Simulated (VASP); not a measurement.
# SbAs (C2) in VASP: single point with PBEsol

Aim: the single point of SbAs with PBEsol.

Program: VASP 6.6.1. These are calculated values, not measurements. Logs are shortened: lines on timing, memory, paths and dates and some standing lists are left out, and cuts for length are marked.

### Step 1. The cell of the first run

The structure is monoclinic, space group C2 (No. 5). Conventional cell: a = 6.972 Å, b = 4.025 Å, c = 4.295 Å, α = 90.00°, β = 122.76°, γ = 90.00°. Within 3.4 Å of Sb (site symmetry 2) lie 6 As at 2.57 to 3.38 Å. Within 3.4 Å of As (site symmetry 2) lie 6 Sb at 2.57 to 3.38 Å.

### Step 2. Single point, PBEsol (atom 2 (As) moved by (-0.600, +0.000) A along x and y)

Contents of INCAR:

```
  PREC = Accurate
  ENCUT = 510
  EDIFF = 1E-6
  ISMEAR = 0
  SIGMA = 0.15
  LREAL = False
  LASPH = True
  NELM = 120
  ALGO = Normal
  ISIF = 2
  LWAVE = False
  LCHARG = False
  GGA = PS
  NBANDS = 22
  GGA_COMPAT = False
```

Contents of KPOINTS:

```
Automatic mesh
0
Gamma
  12 12 12
```

Contents of POSCAR:

```
SbAs
1.0
    2.0127488605      1.1620610964      3.6123300000
   -2.0127488605      1.1620610964      3.6123300000
    0.0000000000     -2.3241221929      3.6123300000
Sb As
1 1
Direct
    0.5000000000      0.5000000000      0.5000000000
   -0.1490498919      0.1490498919      0.0000000000
```

Potentials or basis: VASP PAW PBE potentials, release 64 (Sb_d_GW, As_d).

Command:

```console
$ cat potpaw_PBE.64/Sb_d_GW/POTCAR potpaw_PBE.64/As_d/POTCAR > POTCAR
$ mpirun -np 1 vasp_std > vasp.out
```

OUTCAR:

```text
PREC = Accurate
   ENCUT = 510
   EDIFF = 1E-6
   ISMEAR = 0
   LREAL = False
   LASPH = True
   NELM = 120
   ISIF = 2
   GGA = PS

 ion  position               nearest neighbor table
   1  0.500  0.500  0.500-   2 2.57   2 2.57   2 3.00   2 3.00
   2  0.851  0.149  0.000-   1 2.57   1 2.57   1 3.00   1 3.00

  LATTYP: Found a trigonal (rhomboedric) cell.
 ALAT       =     4.2954012614
 COS(alpha) =     0.5608613182

  Lattice vectors:

 A1 = (   2.0127488605,   1.1620610964,   3.6123300000)
 A2 = (  -2.0127488605,   1.1620610964,   3.6123300000)
 A3 = (   0.0000000000,  -2.3241221929,   3.6123300000)

Analysis of symmetry for initial positions (statically):
=====================================================================
 Subroutine PRICEL returns:
 Original cell was already a primitive cell.

 Routine SETGRP: Setting up the symmetry group for a
 trigonal (rhombohedral) supercell.

 Subroutine GETGRP returns: Found  2 space group operations
 (whereof  2 operations were pure point group operations)
 out of a pool of 12 trial point group operations.

The static configuration has the point symmetry C_2 .

Analysis of symmetry for dynamics (positions and initial velocities):
=====================================================================
 Subroutine PRICEL returns:
 Original cell was already a primitive cell.

 Routine SETGRP: Setting up the symmetry group for a
 trigonal (rhombohedral) supercell.

 Subroutine GETGRP returns: Found  2 space group operations
 (whereof  2 operations were pure point group operations)
 out of a pool of 12 trial point group operations.

The dynamic configuration has the point symmetry C_2 .

 Subroutine INISYM returns: Found  2 space group operations
 (whereof  2 operations are pure point group operations),
 and found     1 'primitive' translations

----------------------------------------------------------------------------------------

                                     Primitive cell

  volume of cell :      50.6941

  direct lattice vectors                    reciprocal lattice vectors
     2.012748860  1.162061096  3.612330000     0.248416486  0.143423325  0.092276545
    -2.012748860  1.162061096  3.612330000    -0.248416486  0.143423325  0.092276545
     0.000000000 -2.324122193  3.612330000     0.000000000 -0.286846651  0.092276545

  length of vectors
     4.295401261  4.295401261  4.295401261     0.301323683  0.301323683  0.301323683

  position of ions in fractional coordinates (direct lattice)
     0.500000000  0.500000000  0.500000000
     0.850950108  0.149049892  0.000000000

  ion indices of the primitive-cell ions
   primitive index   ion index
                 1           1
                 2           2

----------------------------------------------------------------------------------------

 KPOINTS: Automatic mesh

Automatic generation of k-mesh.
 Grid dimensions read from file:
 generate k-points for:   12   12   12

 Generating k-lattice:

  Cartesian coordinates                     Fractional coordinates (reciprocal lattice)
     0.020701374  0.011951944  0.007689712     0.083333333  0.000000000  0.000000000
    -0.020701374  0.011951944  0.007689712     0.000000000  0.083333333  0.000000000
     0.000000000 -0.023903888  0.007689712     0.000000000  0.000000000  0.083333333

  Length of vectors
     0.025110307  0.025110307  0.025110307

  Shift w.r.t. Gamma in fractional coordinates (k-lattice)
     0.000000000  0.000000000  0.000000000

 Subroutine IBZKPT returns following result:
 ===========================================

 Found    476 irreducible k-points:

 Following reciprocal coordinates:
            Coordinates               Weight
  0.000000  0.000000  0.000000      1.000000
  0.083333 -0.000000  0.000000      4.000000
  0.000000  0.000000  0.083333      2.000000
  0.166667  0.000000  0.000000      4.000000
 -0.000000 -0.000000  0.166667      2.000000
  0.250000  0.000000  0.000000      4.000000
[... 16 lines left out ...]
 -0.333333 -0.000000 -0.083333      4.000000
  0.083333  0.000000  0.333333      4.000000
 [... further k-points ...]
   k-points           NKPTS =    476   k-points in BZ     NKDIM =    476   number of bands    NBANDS=     22
   number of dos      NEDOS =    301   number of ions     NIONS =      2
   total plane-waves  NPLWV =  32768
   dimension x,y,z NGX =    32 NGY =   32 NGZ =   32
   dimension x,y,z NGXF=    64 NGYF=   64 NGZF=   64
   ions per type =               1   1
   NGX,Y,Z   is equivalent  to a cutoff of  12.39, 12.39, 12.39 a.u.
   NGXF,Y,Z  is equivalent  to a cutoff of  24.77, 24.77, 24.77 a.u.
 SYSTEM =  unknown system
   PREC   = accura    normal or accurate (medium, high low for compatibility)
   ISTART =      0    job   : 0-new  1-cont  2-samecut
   ICHARG =      2    charge: 1-file 2-atom 10-const
   ISPIN  =      1    spin polarized calculation?
   LNONCOLLINEAR =      F non collinear calculations
   LSORBIT =      F    spin-orbit coupling
   LASPH  =      T    aspherical Exc in radial PAW
   ENCUT  =  510.0 eV  37.48 Ry    6.12 a.u.   7.91  7.91  7.91*2*pi/ulx,y,z
   NELM   =    120;   NELMIN=  2; NELMDL= -5     # of ELM steps
   EDIFF  = 0.1E-05   stopping-criterion for ELM
   LREAL  =      F    real-space projection
   EDIFFG = 0.1E-04   stopping-criterion for IOM
   NSW    =      0    number of steps for IOM
   IBRION =     -1    ionic relax: 0-MD 1-quasi-New 2-CG
   NFREE  =      0    steps in history (QN), initial steepest desc. (CG)
   ISIF   =      2    stress and relaxation
   ISYM   =      2    0-nonsym 1-usesym 2-fastsym
   POTIM  = 0.5000    time-step for ionic-motion
   TEBEG  =    0.0;   TEEND  =   0.0 temperature during run
   PSTRESS=    0.0 pullay stress
   NELECT =      30.0000    total number of electrons
   NUPDOWN=      -1.0000    fix difference up-down
   EMIN   =  10.00;   EMAX   =-10.00  energy-range for DOS
   EFERMI =   0.00;   METHOD = LEGACY
   ISMEAR =     0;   SIGMA  =   0.15  broadening in eV -4-tet -1-fermi 0-gaus
   EFERMI_NEDOS =   21; number of points for ismear=-14 and -15
   IALGO  =     38    algorithm
   IMIX   =      4    mixing-type and parameters
     AMIX     =   0.40;   BMIX     =  1.00
     AMIX_MAG =   1.60;   BMIX_MAG =  1.00
  volume/ion in A,a.u.               =      25.35       171.05
  Fermi-wavevector in a.u.,A,eV,Ry     =   1.374452  2.597337 25.703007  1.889118
  Thomas-Fermi vector in A             =   2.499877
   LORBIT       =      0    0 simple, 1 ext, 2 COOP (PROOUT), +10 PAW based schemes
   GGA     = PS    functional components
   LHFCALC =     F    Hartree Fock is set to
   AEXX    =    0.0000 exact exchange contribution
   IVDW    =     0    specifies the selected vdW correction
   LEPSILON=     F    determine dielectric tensor
   LRPA    =     F    only Hartree local field effects (RPA)
 non-spin polarized calculation
 Gauss-broadening in eV      SIGMA  =   0.15
  energy-cutoff  :      510.00
  volume of cell :       50.69
 maximum number of plane-waves:      1358
   NGX = 15   NGY = 15   NGZ = 15

 number of electron      29.9999994 magnetization

 Free energy of the ion-electron system (eV)
  ---------------------------------------------------
  ext. energy  EPLUGINS =         0.00000000
  ---------------------------------------------------
  free energy    TOTEN  =        -9.36788240 eV

  energy without entropy =       -9.36223877  energy(sigma->0) =       -9.36506059

 E-fermi :   4.3711     XC(G=0): -10.4956

 val. band max:        4.3658342065   @ k =   0.1667   0.1667   0.0833
 cond. band min:       4.3763387404   @ k =   0.1667  -0.1667   0.5000
 fundamental gap:      0.0105045339
 Fermi energy:         4.3710515668

 k-point     1 :       0.0000    0.0000    0.0000
  band No.  band energies     occupation
      1     -31.2525      2.00000
      2     -31.2433      2.00000
      3     -31.2360      2.00000
      4     -31.2045      2.00000
      5     -31.2023      2.00000
      6     -24.7253      2.00000
[... 14 lines left out ...]
     21      11.7028      0.00000
     22      12.0573      0.00000

 k-point     2 :       0.0833   -0.0000    0.0000
  band No.  band energies     occupation
      1     -31.2525      2.00000
      2     -31.2433      2.00000
      3     -31.2360      2.00000
      4     -31.2045      2.00000
      5     -31.2023      2.00000
      6     -24.7255      2.00000
[... 14 lines left out ...]
     21      11.4009      0.00000
     22      12.7552      0.00000

 k-point     3 :       0.0000    0.0000    0.0833
  band No.  band energies     occupation
      1     -31.2525      2.00000
      2     -31.2433      2.00000
      3     -31.2360      2.00000
      4     -31.2045      2.00000
      5     -31.2023      2.00000
      6     -24.7249      2.00000
[... 14 lines left out ...]
     21      11.4018      0.00000
     22      12.4953      0.00000

 k-point     4 :       0.1667    0.0000    0.0000
  band No.  band energies     occupation
      1     -31.2524      2.00000
      2     -31.2432      2.00000
      3     -31.2359      2.00000
      4     -31.2044      2.00000
      5     -31.2021      2.00000
      6     -24.7260      2.00000
[... 14 lines left out ...]
     21      11.4879      0.00000
     22      13.9775      0.00000

 k-point     5 :      -0.0000   -0.0000    0.1667
  band No.  band energies     occupation
      1     -31.2524      2.00000
      2     -31.2432      2.00000
      3     -31.2360      2.00000
      4     -31.2043      2.00000
      5     -31.2023      2.00000
      6     -24.7240      2.00000
[... 417 lines left out ...]
 k-point    22 :       0.3333    0.0833   -0.0000
  band No.  band energies     occupation
      1     -31.2523      2.00000
      2     -31.2428      2.00000
      3     -31.2358      2.00000
      4     -31.2042      2.00000
      5     -31.2018      2.00000
      6     -24.7282      2.00000
[... 14 lines left out ...]
     21      12.8593      0.00000
     22      15.9916      0.00000

 k-point    23 :      -0.3333   -0.0000   -0.0833
  band No.  band energies     occupation
      1     -31.2523      2.00000
      2     -31.2429      2.00000
      3     -31.2359      2.00000
      4     -31.2044      2.00000
      5     -31.2015      2.00000
      6     -24.7268      2.00000
[... 14 lines left out ...]
     21      13.3273      0.00000
     22      15.7620      0.00000

 k-point    24 :       0.0833    0.0000    0.3333
  band No.  band energies     occupation
      1     -31.2523      2.00000
      2     -31.2429      2.00000
      3     -31.2359      2.00000
      4     -31.2040      2.00000
      5     -31.2021      2.00000
      6     -24.7215      2.00000
[... 14 lines left out ...]
     21      13.0853      0.00000
     22      14.9328      0.00000

 [... further k-points ...]
[... 5 lines left out ...]
  --------------------------------------------------------------------------------------
  -------------------------------------------------------------------------------------
  Total        2.1378920      0.1378999      0.1159309      0.0000000     -1.5469490      0.0000000
  in kB       67.5676992      4.3583011      3.6639752      0.0000000    -48.8910489      0.0000000
  external PRESSURE =      25.1966585 kB  Pullay stress =       0.0000000 kB

 VOLUME and BASIS-vectors are now :
 -----------------------------------------------------------------------------
  energy-cutoff  :      510.00
  volume of cell :       50.69
      direct lattice vectors                 reciprocal lattice vectors
     2.012748860  1.162061096  3.612330000     0.248416486  0.143423325  0.092276545
    -2.012748860  1.162061096  3.612330000    -0.248416486  0.143423325  0.092276545
     0.000000000 -2.324122193  3.612330000     0.000000000 -0.286846651  0.092276545

 POSITION                                       TOTAL-FORCE (eV/Angst)
 -----------------------------------------------------------------------------------
      0.00000     -0.00000      5.41850        -1.768851      0.000000     -0.000000
      1.41275      1.16206      3.61233         1.768851     -0.000000      0.000000
 -----------------------------------------------------------------------------------
    total drift:                               -0.001660     -0.000000      0.000000

  FREE ENERGIE OF THE ION-ELECTRON SYSTEM (eV)
  ---------------------------------------------------
  free  energy   TOTEN  =        -9.3678824012 eV

  energy  without entropy=       -9.3622387692  energy(sigma->0) =       -9.36506059
```

It took 2.5 min on 1 thread of Intel Xeon 6975P-C (Granite Rapids), shared host; peak memory 0.68 GiB.

Results:

```yaml
Free_energy: -9.3679 eV
Pressure: 2.5 GPa
Largest_force: 1.769 eV/Å
Band_gap_on_the_k_mesh: zero (bands 15 and 16 overlap by 0.88 eV)
```

Forces in eV/Å, atoms in the order of the input:
```
Sb  -1.769  0.000  0.000
As   1.769  0.000  0.000
```

Caveat: the cell differs from its parent crystal (atom 2 (As) moved by (-0.600, +0.000) A along x and y); the stress differs along the axes, from 0 to 7 GPa; the PAW data sets were made with another functional, which shifts forces and pressure a little; spin-orbit coupling is left out, which moves the levels of the heavy elements.
